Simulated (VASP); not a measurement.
# Settings for Cd: density of states

Cd, P6_3/mmc (no. 194), 2 atoms in the cell. PBE; PAW potentials Cd (PBE set). VASP 6.6.1.

Wanted: density of states by 0.5 eV bins within 8 %; centre of the states within 12 eV below the valence top within 0.03 eV; states at the Fermi level within 8 %.

What the run is for: density of states; Accuracy asked: standard; k mesh of the density: 12 × 12 × 6.

POSCAR:
```
Cd
1.0
    2.9788700000      0.0000000000      0.0000000000
   -1.4894350000      2.5797770946      0.0000000000
    0.0000000000      0.0000000000      5.6176500000
Cd
2
Direct
    0.6666666667      0.3333333333      0.7500000000
    0.3333333333      0.6666666667      0.2500000000
```

The series start from Plane-wave cutoff (eV): 320; k-point mesh: 14 × 14 × 7; Energy points (NEDOS): 2001; Occupations for the DOS: ISMEAR=-5; Electronic threshold (eV): 1e-6; Precision mode (PREC): Accurate. Each series keeps the choices made before it, and each single choice may use up half of a tolerance. Times cover all steps of a run.

## Plane-wave cutoff (eV)

| Plane-wave cutoff (eV) | Density of states by 0.5 eV bins, largest deviation against the largest value | Centre of the states within 12 eV below the valence top (eV) | States at the Fermi level (states/eV/atom) | Time (s) |
|---|---|---|---|---|
| 220 | 0.68 % | -8.308 | 0.2844 | 59 |
| 280 | 0.25 % | -8.095 | 0.2859 | 41 |
| 320 | 0.14 % | -8.090 | 0.2862 | 82 |
| 360 | 0.12 % | -8.096 | 0.2863 | 82 |
| 440 | 0.082 % | -8.105 | 0.2868 | 105 |
| 550 (reference) | 0 % | -8.104 | 0.2869 | 194 |

Chosen: 280, the loosest value from which every tighter one stays within half of the tolerance.

## k-point mesh

| k-point mesh | Density of states by 0.5 eV bins, largest deviation against the largest value | Centre of the states within 12 eV below the valence top (eV) | States at the Fermi level (states/eV/atom) | Time (s) |
|---|---|---|---|---|
| 6 × 6 × 3 | 51 % | -8.117 | 0.2146 | 27 |
| 7 × 7 × 4 | 39 % | -8.027 | 0.1539 | 28 |
| 9 × 9 × 4 | 23 % | -8.158 | 0.1949 | 30 |
| 12 × 12 × 6 | 18 % | -8.149 | 0.1988 | 37 |
| 14 × 14 × 7 | 17 % | -8.095 | 0.2859 | 41 |
| 17 × 17 × 8 | 9.9 % | -8.124 | 0.2436 | 62 |
| 21 × 21 × 10 | 4.4 % | -8.137 | 0.2056 | 80 |
| 25 × 25 × 12 | 2.3 % | -8.143 | 0.2219 | 138 |
| 31 × 31 × 14 (reference) | 0 % | -8.150 | 0.2209 | 205 |

Chosen: 25 × 25 × 12.

## Energy points (NEDOS)

| Energy points (NEDOS) | Density of states by 0.5 eV bins, largest deviation against the largest value | Centre of the states within 12 eV below the valence top (eV) | States at the Fermi level (states/eV/atom) | Time (s) |
|---|---|---|---|---|
| 301 | 0.27 % | -8.292 | 0.2216 | 112 |
| 501 | 0.21 % | -8.211 | 0.2192 | 102 |
| 1001 | 0.083 % | -8.154 | 0.2209 | 95 |
| 2001 | 0.021 % | -8.143 | 0.2219 | 138 |
| 4001 (reference) | 0 % | -8.140 | 0.2214 | 112 |

Chosen: 1001.

## Occupations for the DOS

| Occupations for the DOS | Density of states by 0.5 eV bins, largest deviation against the largest value | Centre of the states within 12 eV below the valence top (eV) | States at the Fermi level (states/eV/atom) | Time (s) |
|---|---|---|---|---|
| ISMEAR=-5 | 0 % | -8.154 | 0.2209 | 95 |
| ISMEAR=-4 | 0 % | -8.154 | 0.2209 | 108 |
| ISMEAR=0 SIGMA=0.05 | 7.9 % | -8.166 | 0.2101 | 134 |
| ISMEAR=0 SIGMA=0.1 | 6.5 % | -8.155 | 0.2254 | 116 |
| ISMEAR=-15 SIGMA=0.025 | 0.021 % | -8.154 | 0.2209 | 164 |
| ISMEAR=1 SIGMA=0.1 | 7.9 % | -8.164 | 0.2135 | 134 |

Chosen: ISMEAR=-5; no other choice that stays within half of the tolerance saves 30 % of the time.

## Electronic threshold (eV)

| Electronic threshold (eV) | Density of states by 0.5 eV bins, largest deviation against the largest value | Centre of the states within 12 eV below the valence top (eV) | States at the Fermi level (states/eV/atom) | Time (s) |
|---|---|---|---|---|
| 0.001 | 0.021 % | -8.156 | 0.221 | 109 |
| 0.0001 | 0.042 % | -8.154 | 0.2209 | 102 |
| 1e-5 | 0 % | -8.154 | 0.2209 | 111 |
| 1e-6 (reference) | 0 % | -8.154 | 0.2209 | 95 |

Chosen: 0.001.

Taking the looser value saves no time here.

## Precision mode (PREC)

| Precision mode (PREC) | Density of states by 0.5 eV bins, largest deviation against the largest value | Centre of the states within 12 eV below the valence top (eV) | States at the Fermi level (states/eV/atom) | Time (s) |
|---|---|---|---|---|
| Normal | 0.021 % | -8.155 | 0.2209 | 90 |
| Accurate (reference) | 0 % | -8.156 | 0.221 | 109 |

Chosen: Normal.

## All choices together

| Input | Density of states by 0.5 eV bins, largest deviation against the largest value | Centre of the states within 12 eV below the valence top (eV) | States at the Fermi level (states/eV/atom) | Time (s) |
|---|---|---|---|---|
| defaults for smearing, thresholds and mesh (naive) | 1006 % | -7.487 | 1.106 | 58 |
| chosen settings | 2.2 % | -8.155 | 0.2209 | 90 |
| reference settings throughout | 0 % | -8.156 | 0.2224 | 807 |

The tolerance is met.

## The input

INCAR.step1:
```
SYSTEM = Cd
GGA      = PE             ! functional
ISMEAR   = 1              ! smearing method
SIGMA    = 0.1            ! smearing width, eV
LWAVE    = .FALSE.        ! write WAVECAR
LCHARG   = .TRUE.         ! write CHGCAR
NBANDS   = 28             ! bands
PREC     = Normal         ! precision mode
LASPH    = .TRUE.         ! aspherical terms in the spheres
LREAL    = .FALSE.        ! projectors in reciprocal space
ALGO     = Normal         ! electronic algorithm
EDIFF    = 0.001          ! SCF threshold, eV
NELM     = 120            ! most SCF steps
GGA_COMPAT= .FALSE.      
ENCUT    = 280            ! plane-wave cutoff, eV
```

INCAR.step2, as INCAR.step1 but for:
```
- ISMEAR = 1
- SIGMA = 0.1
- LCHARG = .TRUE.
+ ISMEAR = -5
+ LCHARG = .FALSE.
+ NEDOS = 1001
+ LORBIT = 11
+ EMIN = -13.9066
+ EMAX = 11.0934
+ ICHARG = 11
```

KPOINTS.step1:
```
k-points
0
Gamma
  12 12 6
```

KPOINTS.step2:
```
Automatic mesh
0
Gamma
  25 25 12
  0 0 0
```

Commands (each step's output is kept before the next begins):
```
cat potpaw_PBE.64/Cd/POTCAR > POTCAR
cp INCAR.step1 INCAR
cp KPOINTS.step1 KPOINTS
mpirun -np 1 vasp_std > vasp.out
cp INCAR.step2 INCAR
cp KPOINTS.step2 KPOINTS
mpirun -np 1 vasp_std > vasp.out
```

The chosen input took VASP 6.6.1 90 s on 1 core (AMD EPYC 7R43 (Zen 3)), a shared host.

## An input that fails: tetrahedra on too few k points

VASP's message: IBZKPT: tetrahedron method fails for NKPT<4. NKPT = 1.

k mesh: 14 × 14 × 7 becomes 1 × 1 × 1.

Changes against the starting input:
```
(step 2)
- NELM = 120
+ NELM = 73
```
